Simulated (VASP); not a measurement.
Task: What does VASP with PBEsol GGA, VASP's PBE PAW potentials (set 64) give for SrVO₃ (cubic perovskite)?

Result: 
- space group = Pm-3m (221)
- cell = a = 3.8156 Å, b = 3.8156 Å, c = 3.8156 Å, α = 90.00°, β = 90.00°, γ = 90.00°
- volume per atom = 11.11 Å^3/atom
- band gap (over mesh and band path) = none (metal, semimetal or under 0.01 eV)
- band gap with spin-orbit coupling = none (metallic)
- density = 5.58 g/cm³
Measured: a 3.842 Å (computed value off by -0.7 %), as given by Samuel D. Marks et al., Physical Review Materials (2021), arXiv:2103.05797. The calculation is for a static lattice, while the measured a holds thermal and zero-point effects, which are part of the difference.

The compound is SrVO3 in the cubic perovskite structure. It was relaxed first. Symmetry was kept, so distortions that lower it aren't found. The run is not spin-polarised, so no magnetic state was tried. The electron count is odd and the run is not spin-polarised, which forces a metal.
